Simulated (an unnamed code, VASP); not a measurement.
# Al36Ga12N47 (V_N hop (3.1 A)) in two plane-wave programs

Aim: how closely do two programs agree when they are given the same cell, functional and k mesh? The cell is taken from a series of runs on this material, whose earlier steps may have relaxed, scaled, displaced or heated it; both programs get it as it stands.

Calculated with the unnamed code; plane waves, with VASP 6.6.1 beside it; r2SCAN.

## (1) Starting point

The cell holds 95 atoms: 36 Al, 12 Ga and 47 N. Cell: a = 10.087 Å, b = 9.390 Å, c = 10.836 Å, α = 90.0°, β = 90.0°, γ = 90.0°. It derives from Al3GaN4 (Al3GaN4 (Pm)). Nearest the centre at fractional (0.437, 0.500, 0.502): N59 at 0.50 Å, Al26 at 1.41 Å, Al10 at 2.14 Å, Al36 at 2.28 Å, Al30 at 2.41 Å, N64 at 2.75 Å, N81 at 2.77 Å, N88 at 2.82 Å.

## (2) the unnamed code: single point, r2SCAN

The unnamed code runs on its default PAW (the set named soft_2) files.

With cell and atoms fixed, the geometry can't cause a difference; cores, projectors, grids and the points listed under the comparison can.

Input file input.yaml:

```yaml
crystal:
  lattice:
    - [10.08692303, 0.0, 0.00025291]
    - [0.0, 9.39015873, 0.0]
    - [-0.00644803, 0.0, 10.83602103]
  atoms:
    - { symbol: Al, position: [0.25082929, 0.16495101, 0.08593811] }
    - { symbol: Al, position: [0.00180178, 0.16503388, 0.4179004] }
    - { symbol: Al, position: [0.00114353, -0.00056956, 0.16663439] }
    - { symbol: Ga, position: [0.25121277, 0.00066514, 0.33558078] }
    - { symbol: "N", position: [0.0573374, -5.398e-05, 0.33340634] }
    - { symbol: "N", position: [0.06192289, 0.16539066, 0.08361168] }
    - { symbol: "N", position: [0.31216514, 0.17433916, 0.4206459] }
    - { symbol: "N", position: [0.31297433, 0.00027585, 0.16653731] }
    - { symbol: Al, position: [0.24970601, 0.16898259, 0.58496279] }
    - { symbol: Al, position: [-9.838e-05, 0.16559371, 0.91770501] }
    - { symbol: Al, position: [-0.00138418, 0.00021227, 0.66619035] }
    - { symbol: Ga, position: [0.24928283, -0.00057372, 0.83420105] }
    - { symbol: "N", position: [0.05473657, -0.00080663, 0.83335206] }
    - { symbol: "N", position: [0.06121848, 0.16619078, 0.58404369] }
    - { symbol: "N", position: [0.3126025, 0.16495948, 0.92269287] }
    - { symbol: "N", position: [0.31121529, 0.00227283, 0.66337191] }
    - { symbol: Al, position: [0.25203354, 0.49959899, 0.08673252] }
    - { symbol: Al, position: [0.00310935, 0.49935857, 0.41770127] }
    - { symbol: Al, position: [0.00202653, 0.33239936, 0.16459682] }
    - { symbol: Ga, position: [0.24905414, 0.34535701, 0.33363171] }
    - { symbol: "N", position: [0.05268727, 0.33180416, 0.33282101] }
    - { symbol: "N", position: [0.06313622, 0.49900935, 0.08395695] }
    - { symbol: "N", position: [0.39909605, 0.53484408, 0.50452654] }
    - { symbol: "N", position: [0.31380835, 0.33209618, 0.16355751] }
    - { symbol: Al, position: [0.25323134, 0.50477493, 0.59956877] }
    - { symbol: Al, position: [-0.00152332, 0.49956848, 0.91868129] }
    - { symbol: Al, position: [0.00325066, 0.33245253, 0.6668236] }
    - { symbol: Ga, position: [0.24798905, 0.33205499, 0.83966682] }
    - { symbol: "N", position: [0.05443093, 0.33309272, 0.83496726] }
    - { symbol: "N", position: [0.06440283, 0.4997784, 0.58385907] }
    - { symbol: "N", position: [0.31224007, 0.50024784, 0.92329396] }
    - { symbol: "N", position: [0.30830743, 0.33139983, 0.67150701] }
    - { symbol: Al, position: [0.25127501, 0.83350896, 0.08942242] }
    - { symbol: Al, position: [0.00328598, 0.83351526, 0.41760643] }
    - { symbol: Al, position: [0.00474665, 0.66587538, 0.16616808] }
    - { symbol: Ga, position: [0.25682496, 0.6494192, 0.34281186] }
    - { symbol: "N", position: [0.05726558, 0.66571012, 0.33468704] }
    - { symbol: "N", position: [0.06229314, 0.83337597, 0.08444094] }
    - { symbol: "N", position: [0.31140657, 0.83043355, 0.42162766] }
    - { symbol: "N", position: [0.3142088, 0.6652313, 0.1678429] }
    - { symbol: Al, position: [0.24687, 0.83603874, 0.5859488] }
    - { symbol: Al, position: [-0.00173165, 0.83338297, 0.91868588] }
    - { symbol: Al, position: [0.00341504, 0.6677036, 0.66724506] }
    - { symbol: Ga, position: [0.24445025, 0.67045564, 0.84494482] }
    - { symbol: "N", position: [0.05150641, 0.66639002, 0.83657829] }
    - { symbol: "N", position: [0.05919632, 0.83503152, 0.5839797] }
    - { symbol: "N", position: [0.31270278, 0.8364318, 0.92640008] }
    - { symbol: "N", position: [0.29722305, 0.67812112, 0.67932406] }
    - { symbol: Al, position: [0.75050084, 0.16511155, 0.08163068] }
    - { symbol: Al, position: [0.50005709, 0.16840368, 0.41455542] }
    - { symbol: Al, position: [0.50147142, -0.00107942, 0.16387784] }
    - { symbol: Ga, position: [0.74907745, -0.00117497, 0.33235121] }
    - { symbol: "N", position: [0.55469581, -0.00052395, 0.3320087] }
    - { symbol: "N", position: [0.56194844, 0.16566089, 0.08071784] }
    - { symbol: "N", position: [0.81390733, 0.16448899, 0.41959243] }
    - { symbol: "N", position: [0.81183793, -0.00101196, 0.16232308] }
    - { symbol: Al, position: [0.7499701, 0.16634447, 0.58237437] }
    - { symbol: Al, position: [0.49980487, 0.16559532, 0.91488013] }
    - { symbol: Al, position: [0.49961654, -0.00119425, 0.66315765] }
    - { symbol: Ga, position: [0.74816038, -0.0009464, 0.83135798] }
    - { symbol: "N", position: [0.55441035, -0.00080321, 0.83012844] }
    - { symbol: "N", position: [0.56060566, 0.1680854, 0.58081753] }
    - { symbol: "N", position: [0.81194867, 0.16536683, 0.91830855] }
    - { symbol: "N", position: [0.809474, -0.00100429, 0.661536] }
    - { symbol: Al, position: [0.7510783, 0.49963266, 0.08129233] }
    - { symbol: Al, position: [0.53888045, 0.50117341, 0.41222451] }
    - { symbol: Al, position: [0.50225065, 0.33284368, 0.16230173] }
    - { symbol: Ga, position: [0.75720991, 0.32877301, 0.32896768] }
    - { symbol: "N", position: [0.56276097, 0.3308204, 0.32786542] }
    - { symbol: "N", position: [0.56245699, 0.49956902, 0.07976204] }
    - { symbol: "N", position: [0.81181569, 0.49921767, 0.41810587] }
    - { symbol: "N", position: [0.81368182, 0.33231642, 0.15921497] }
    - { symbol: Al, position: [0.75475087, 0.49767952, 0.58487399] }
    - { symbol: Al, position: [0.49956962, 0.50025907, 0.91346875] }
    - { symbol: Al, position: [0.49675681, 0.33375356, 0.66158819] }
    - { symbol: Ga, position: [0.74905301, 0.33227916, 0.83178591] }
    - { symbol: "N", position: [0.55485333, 0.33315714, 0.82880812] }
    - { symbol: "N", position: [0.81076853, 0.49948278, 0.91770173] }
    - { symbol: "N", position: [0.81450175, 0.33099799, 0.66287855] }
    - { symbol: Al, position: [0.75067325, 0.83251132, 0.08151001] }
    - { symbol: Al, position: [0.49954368, 0.82953121, 0.41453376] }
    - { symbol: Al, position: [0.50291105, 0.66620676, 0.16238891] }
    - { symbol: Ga, position: [0.75915086, 0.67054861, 0.32827655] }
    - { symbol: "N", position: [0.56702294, 0.67009294, 0.32556723] }
    - { symbol: "N", position: [0.56206172, 0.83249502, 0.07957341] }
    - { symbol: "N", position: [0.8153485, 0.83430233, 0.41954684] }
    - { symbol: "N", position: [0.81626733, 0.66595471, 0.15897865] }
    - { symbol: Al, position: [0.74933904, 0.83099459, 0.58211316] }
    - { symbol: Al, position: [0.49955611, 0.83122203, 0.91303858] }
    - { symbol: Al, position: [0.48281412, 0.66372496, 0.65174119] }
    - { symbol: Ga, position: [0.74628984, 0.66547433, 0.82953896] }
    - { symbol: "N", position: [0.55162542, 0.66386797, 0.82291006] }
    - { symbol: "N", position: [0.55990309, 0.830678, 0.5801662] }
    - { symbol: "N", position: [0.81031838, 0.83230119, 0.91771099] }
    - { symbol: "N", position: [0.81387148, 0.66561282, 0.66160857] }
basis:
  ecutwfc: 500
  xc_grid: 2
hamiltonian:
  xc: r2scan
kpoints:
  mp_grid: { grid: [1, 1, 1], shift: [0.25, 0.25, 0.25] }
magnetization:
  spin_polarized: true
  initial_magnetization: 1
  spin_locking: { lock_magnetization: hard }
scf:
  occupations: { method: fixed }
  max_iter: 150
output:
  forces: true
  eigenvalues: true
checkpoint:
  write: "../q0_M1.top.r2scan.run"
  compress: false
  write_wavefunctions: false
  write_every: 100000
```

On the command line:

```bash
> dft run input.yaml --threads 32 --pin off --max-ram 84787MiB --backend cuda --events-out ev --progress --plain --runs-dir out --max-vram 78GiB
```

Numbers of over 12 decimals in the logs are rounded to 6 here.

Log:

```text
Warning: This run holds its total moment fixed (magnetization.spin_locking.lock_magnetization: hard) and mixes its density by anderson or broyden (scf.mixing.algorithm, typed or taken by auto). Slabs with a fixed moment have converged under broyden above another state at the same moment, at the default mixing steps and at smaller ones, and under scf.lower_state_search: standard, light or off a state that such a mixer [...]
Engine: dft, aarch64-unknown-linux-gnu
Pseudopotentials: kind: paw
Pseudopotential: Al, paw, valence charge 3, recommended cutoff 500 eV (meta_gga), Al.paw
Pseudopotential: Ga, paw, valence charge 13, recommended cutoff 500 eV (meta_gga), Ga.paw
Pseudopotential: N, paw, valence charge 5, recommended cutoff 500 eV (meta_gga), N.paw
Functional definition: r2SCAN
  parameter k0 = 0.174
  parameter k1 = 0.065
  parameter a1 = 4.9479
  exchange = r2scan_x(k0 = k0, k1 = k1, a1 = a1)
  correlation = r2scan_c
[...]
Crystal: 95 atoms, lattice volume = 1026.364 Å³
Basis set: ecut = 500 eV, 25977 PW (Γ), exchange–correlation on 150×144×160 points (8 copies of the dense FFT grid, shifted against one another)
Bands: 345, of which v1, the nominal top of the filled ones, is band 250 counted from 1 (249 counted from 0)
Symmetry: 1 space group operations
Space group: P1 (ITA 1), of the structure as read, at distance tolerance 1.0e-4 Å
Magnetic group: BNS 1.1 (UNI 1), of the structure as read, at distance tolerance 1.0e-4 Å
k-points: 1
Non-local potential: Al, projectors of the file, l = 0: 2, l = 1: 2, l = 2: 1
Non-local potential: Ga, projectors of the file, l = 0: 2, l = 1: 2, l = 2: 3, l = 3: 1
Non-local potential: N, projectors of the file, l = 0: 2, l = 1: 2, l = 2: 1
PAW form: soft (Blöchl's): semilocal exchange-correlation on the pseudo side does not see the compensation charge
PAW frozen core: Al, regenerated for the run's functional (the file was generated under x = pbe(κ = 0.804, μ = 0.219515), c = pbe(β = 0.066725))
PAW frozen core: Ga, regenerated for the run's functional (the file was generated under x = pbe(κ = 0.804, μ = 0.219515), c = pbe(β = 0.066725))
PAW frozen core: N, regenerated for the run's functional (the file was generated under x = pbe(κ = 0.804, μ = 0.219515), c = pbe(β = 0.066725))
PAW one-centre angular grid: Al, 302 points (default); XC on 160 Gauss nodes
PAW one-centre angular grid: Ga, 590 points (default); XC on 160 Gauss nodes
PAW one-centre angular grid: N, 302 points (default); XC on 160 Gauss nodes
Initial density: superposition of atomic densities (chi_scale 0.1, normalization cell, long waves kept (reshape's long-wave potential 0.24 eV rms))
Starting moments: Σ|m| = 1 μB on 95 of 95 sites
Initial wavefunctions: pseudopotential atomic-orbital guess
[...]
Functional: x = r2scan, c = r2scan; τ floored in thin density (d = 2e-4 eV/Å³)
SCF iter   1: F=—  HF=-83187.243939 eV  |F-HF|=—  |Δ(HF+E_count)|=         —  Δρ=6.39e-2 (↑6.34e-2 ↓6.39e-2)  dr2=1.84e2  dr2_τ=5.58e0  dr2_m=7.30e-2  M=1.000 μB ∫|m|=1.028 μB  β_m=1.20  ethr=3.10e-3  ⟨swp⟩=5.0  Hψ=2294  notcnv=0  defer=184
preconditioner: auto → Resta (q_TF=auto, 2.419 Å⁻¹)  ε∞=3.4  [insulator: Δε(μ)=1.009 eV  Ē_g=16.698 eV  n_scr=252 (ndim 8)  ℏωp=25.9 eV  f_vac=0.000  ε∞_Penn≈3.4]
spin=Collinear: Resta preconditioning applied to the charge; magnetization (m = ρ↑ − ρ↓) channel mixes plain (no charge-response kernel on spin).
SCF iter   2: F=—  HF=-83152.430228 eV  |F-HF|=—  |Δ(HF+E_count)|=    3.48e1  Δρ=3.53e-2 (↑3.53e-2 ↓3.51e-2)  dr2=5.40e1  dr2_τ=4.21e-1  dr2_m=5.49e-3  M=1.000 μB ∫|m|=1.186 μB  β_m=1.20  ethr=3.10e-3  ⟨swp⟩=3.0  Hψ=1305  notcnv=0  defer=185  κ⁻¹=1.0e0(r=1)
[...]
SCF 1 converged in 15 iterations: F = -83147.638559 eV  dr2 = 1.17e-8
[...]
SCF converged after 15 iterations
[...]
k-point 0 ↓: bands = ["-8.5069", "-8.2101", "-8.1093", "-8.0541", "-7.8608", "-7.8406", "-7.7305", "-7.6617", "-7.5938", "-7.5516", "-7.5032", "-7.4917", "-7.4391", "-7.4111", "-7.4058", "-7.3103", "-7.2769", "-7.2627", "-7.2444", "-7.2088", "-7.1886", "-7.1581", "-7.1417", "-7.1200", "-7.0915", "-7.0737", "-7.0420", "-7.0254", "-7.0088", "-6.9815", "-6.9522", "-6.8466", "-6.8319", "-6.8064", "-6.7983", "-6.7804",  [...]
```

Run time: 2.9 s. Hardware: 1 × NVIDIA GB200 (shared by up to 2 runs) with 32 threads of Arm Neoverse V2, shared host; peak memory 1.6 GiB.

## (3) VASP: single point, r2SCAN

The same cell, functional and mesh now go to VASP, with its own data sets.

Lines of VASP's logs that name or quote its potential files are left out.

Input file INCAR:

```
SYSTEM = Al36Ga12N47
PREC = Accurate
ENCUT = 580
EDIFF = 1E-06
NELM = 200
ISMEAR = 0
SIGMA = 0.01
LREAL = Auto
ALGO = Normal
METAGGA = R2SCAN
LASPH = .TRUE.
NBANDS = 320
ISPIN = 2
MAGMOM = 0 0 -0 -0 -0 -0 -0 0 0 -0 -0 0 0 0 0 0 0 0 0 -0 0 -0 -0 0 0 0 0 0.01 0 -0 0 0 0 0 -0 0 0 0 0.05 -0 0.01 0 0 0 0 -0 -0 -0 0 -0 0.01 0 0 0 0 0 0.05 -0 0.2 0.04 0 -0 0 -0 0.03 0 -0 0.02 0 0 0 0.01 -0 0 0 0 0 0 0 0 0 0 0.02 0 -0 0 0.01 -0 0 0 0 -0 -0 -0 0.01
LORBIT = 11
LWAVE = .FALSE.
LCHARG = .FALSE.
ISIF = 2
ISYM = 0
NUPDOWN = 1
GGA_COMPAT = .FALSE.
LMIXTAU = .TRUE.
NCORE = 2
```

Input file POSCAR:

```
Al36Ga12N47
1.0
   10.0869230277      0.0000000000      0.0002529055
    0.0000000000      9.3901587298      0.0000000000
   -0.0064480299      0.0000000000     10.8360210313
Al Ga N
36 12 47
Direct
    0.2508292933      0.1649510104      0.0859381068
    0.0018017804      0.1650338848      0.4179003955
[... 1 atom line left out ...]
    0.2497060149      0.1689825932      0.5849627915
[... 2 atom lines left out ...]
    0.2520335352      0.4995989881      0.0867325224
    0.0031093534      0.4993585740      0.4177012714
[... 1 atom line left out ...]
    0.2532313399      0.5047749305      0.5995687670
[... 1 atom line left out ...]
    0.0032506619      0.3324525278      0.6668235996
[... 3 atom lines left out ...]
    0.2468700040      0.8360387375      0.5859487955
[... 3 atom lines left out ...]
    0.5000570908      0.1684036793      0.4145554193
[... 1 atom line left out ...]
    0.7499701024      0.1663444731      0.5823743692
[... 3 atom lines left out ...]
    0.5388804463      0.5011734100      0.4122245132
    0.5022506531      0.3328436756      0.1623017256
    0.7547508686      0.4976795171      0.5848739922
    0.4995696169      0.5002590686      0.9134687540
    0.4967568138      0.3337535645      0.6615881876
[... 1 atom line left out ...]
    0.4995436825      0.8295312124      0.4145337616
    0.5029110540      0.6662067568      0.1623889146
    0.7493390447      0.8309945942      0.5821131611
[... 1 atom line left out ...]
    0.4828141197      0.6637249551      0.6517411940
[... 2 atom lines left out ...]
    0.2490541367      0.3453570082      0.3336317099
    0.2479890547      0.3320549899      0.8396668171
    0.2568249599      0.6494191963      0.3428118552
    0.2444502506      0.6704556427      0.8449448176
[... 2 atom lines left out ...]
    0.7572099056      0.3287730113      0.3289676807
[... 1 atom line left out ...]
    0.7591508627      0.6705486134      0.3282765532
    0.7462898395      0.6654743251      0.8295389610
[... 2 atom lines left out ...]
    0.3121651415      0.1743391611      0.4206459011
[... 5 atom lines left out ...]
    0.0526872696      0.3318041573      0.3328210089
[... 1 atom line left out ...]
    0.3990960510      0.5348440843      0.5045265436
    0.3138083476      0.3320961819      0.1635575121
[... 1 atom line left out ...]
    0.0644028267      0.4997784034      0.5838590675
    0.3122400685      0.5002478392      0.9232939594
    0.3083074343      0.3313998265      0.6715070066
    0.0572655781      0.6657101212      0.3346870372
[... 1 atom line left out ...]
    0.3114065707      0.8304335495      0.4216276567
    0.3142087960      0.6652313021      0.1678428980
[... 3 atom lines left out ...]
    0.2972230483      0.6781211193      0.6793240642
[... 5 atom lines left out ...]
    0.5606056593      0.1680854030      0.5808175297
[... 2 atom lines left out ...]
    0.5627609683      0.3308204047      0.3278654245
    0.5624569943      0.4995690203      0.0797620362
    0.8118156943      0.4992176683      0.4181058736
[... 1 atom line left out ...]
    0.5548533280      0.3331571428      0.8288081179
[... 1 atom line left out ...]
    0.8145017536      0.3309979945      0.6628785494
    0.5670229354      0.6700929415      0.3255672311
[... 3 atom lines left out ...]
    0.5516254219      0.6638679744      0.8229100583
    0.5599030908      0.8306780048      0.5801661951
[... 1 atom line left out ...]
    0.8138714784      0.6656128181      0.6616085679
```

Input file KPOINTS:

```
Points of the shifted mesh
1
Reciprocal
 0.2500000000  0.2500000000  0.2500000000 1
```

The projector-augmented-wave data sets are Al, Ga_d and N (PBE family, release 64).

On the command line:

```bash
> mpirun -np 8 vasp_std
```

Log:

```text
[banner, memory and clock lines left out]
running    8 mpi-ranks, on    1 nodes
[...]
|                                                                             |
|               ----> ADVICE to this user running VASP <----                  |
|                                                                             |
|     You enforced a specific xc type in the INCAR file but a different       |
|     [... a line on the potential file left out ...]
|     I HOPE YOU KNOW WHAT YOU ARE DOING!                                     |
|                                                                             |

 LDA part: xc-table for (None), standard interpolation
 POSCAR, INCAR and KPOINTS ok, starting setup
[...]
entering main loop
       N       E                     dE             d eps       ncg     rms          rms(c)
DAV:   1     0.739980701715E+04    0.73998E+04   -0.19951E+05  1288   0.219E+03
DAV:   2     0.120826045857E+04   -0.61915E+04   -0.57598E+04  1280   0.641E+02
DAV:   3    -0.888011090876E+03   -0.20963E+04   -0.19263E+04  1824   0.268E+02
DAV:   4    -0.113580684035E+04   -0.24780E+03   -0.24407E+03  1768   0.995E+01
[...]
DAV:  23    -0.936231784411E+03   -0.21696E-05   -0.67423E-06  1224   0.953E-03    0.490E-03
DAV:  24    -0.936231787122E+03   -0.27116E-05   -0.17444E-06   944   0.154E-02    0.283E-03
DAV:  25    -0.936231787555E+03   -0.43233E-06   -0.28304E-06  1008   0.156E-02
   1 F= -.93623179E+03 E0= -.93623179E+03  d E =-.557231E-18  mag=     1.0000
```

OUTCAR, selected parts (step 3):

```text
  FREE ENERGIE OF THE ION-ELECTRON SYSTEM (eV)
  ---------------------------------------------------
  free  energy   TOTEN  =      -936.2317875547 eV

  energy  without entropy=     -936.2317875547  energy(sigma->0) =     -936.23178755

 magnetization (x)
# of ion       s       p       d       tot
------------------------------------------
    1        0.001   0.001   0.000   0.002
    2        0.000   0.001   0.000   0.001
    3       -0.000  -0.000   0.000  -0.000
    4       -0.000  -0.000   0.000  -0.000
    5       -0.000  -0.000   0.000  -0.000
    6       -0.000  -0.000   0.000  -0.000
    7       -0.000  -0.001   0.000  -0.001
    8        0.000   0.000   0.000   0.001
    9       -0.000   0.000   0.000   0.000
   10       -0.001  -0.002   0.000  -0.003
   11       -0.000  -0.000   0.000  -0.000
   12        0.000   0.001   0.000   0.001
   13        0.001   0.001   0.000   0.001
[...]
--------------------------------------------------
tot          0.116   0.500   0.015   0.630
```

The run ends at a pressure of -0.45 GPa, with forces up to 0.18 eV/Å.

## (4) Comparison

Known differences besides the potentials themselves: VASP starts from the moments at which the unnamed code ended; VASP keeps PBE cores, the unnamed code makes them for the functional; fixed occupations in the unnamed code, narrow Gaussian smearing in VASP; the cutoff is 500 eV in the unnamed code and 580 eV in VASP (PREC = Accurate, projectors in real space); site moments are counted in spheres of each program's own size. Total energies have different zeros and are not compared.

Compared:

```tsv
quantity	unnamed code	VASP	difference
total moment, fixed by the input (μB)	1.00	1.00	0.00
moment on N59 (μB)	0.20	0.21	-0.01
moment on Ga39 (μB)	0.05	0.15	-0.10
moment on N57 (μB)	0.05	0.05	0.00
```

Forces on 8 of the 95 atoms, those with the largest forces and the largest differences (eV/Å; atoms numbered as in POSCAR):

```tsv
atom	unnamed code x, y, z	VASP x, y, z
N55	0.034, 0.012, 0.060	0.090, 0.010, 0.136
N63	0.034, -0.003, 0.075	0.090, -0.003, 0.147
N64	0.029, 0.001, -0.077	0.038, 0.002, -0.158
N71	0.030, -0.027, 0.049	0.087, -0.023, 0.126
N72	0.032, 0.010, -0.063	0.047, 0.012, -0.150
N79	0.036, -0.003, 0.078	0.095, -0.005, 0.153
N86	0.042, -0.007, 0.080	0.096, -0.005, 0.156
N94	0.044, 0.009, 0.082	0.096, 0.005, 0.158
```

The forces differ by 29 meV/Å r.m.s., which is 53.0 % of the r.m.s. force of 0.054 eV/Å (both taken over all components). The two runs ended with unlike total or site moments, perhaps in different magnetic states; the other differences may follow from that, so they don't measure the programs' precision.

## (5) What came out

| Quantity | Value |
| --- | --- |
| difference in moment on Ga39 (single point, r2SCAN) | -0.10 μB |
| r.m.s. force difference (single point, r2SCAN) | 29 meV/Å |

In words: The r.m.s. force difference is 29 meV/Å (single point, r2SCAN), beyond the 12 meV/Å picked in this series as the mark of a large difference. The runs of the single point, r2SCAN pair ended with unlike moments, so it says little about numerical agreement. By the marks of this series, far apart in the single point, r2SCAN pair: the r.m.s. force difference, 29 meV/Å. What causes the difference of the single point, r2SCAN pair stays open here. How closely two codes agree says nothing of how well the functional describes the real material.

[Lines on the potential files, build, host, timing and source positions are cut from VASP's logs without a mark.]

[Logs are printed without paths, hosts, clocks, repeated set-up lines and the standing remarks that a program may print on its own settings, such as how far it seeks lower states.]

[Hosts, paths, dates, database ids (printed as entryN), source tags and the programs' standing remarks are cut or masked in the printed files.]

[VASP runs that did not converge can be left out without a line of their own.]
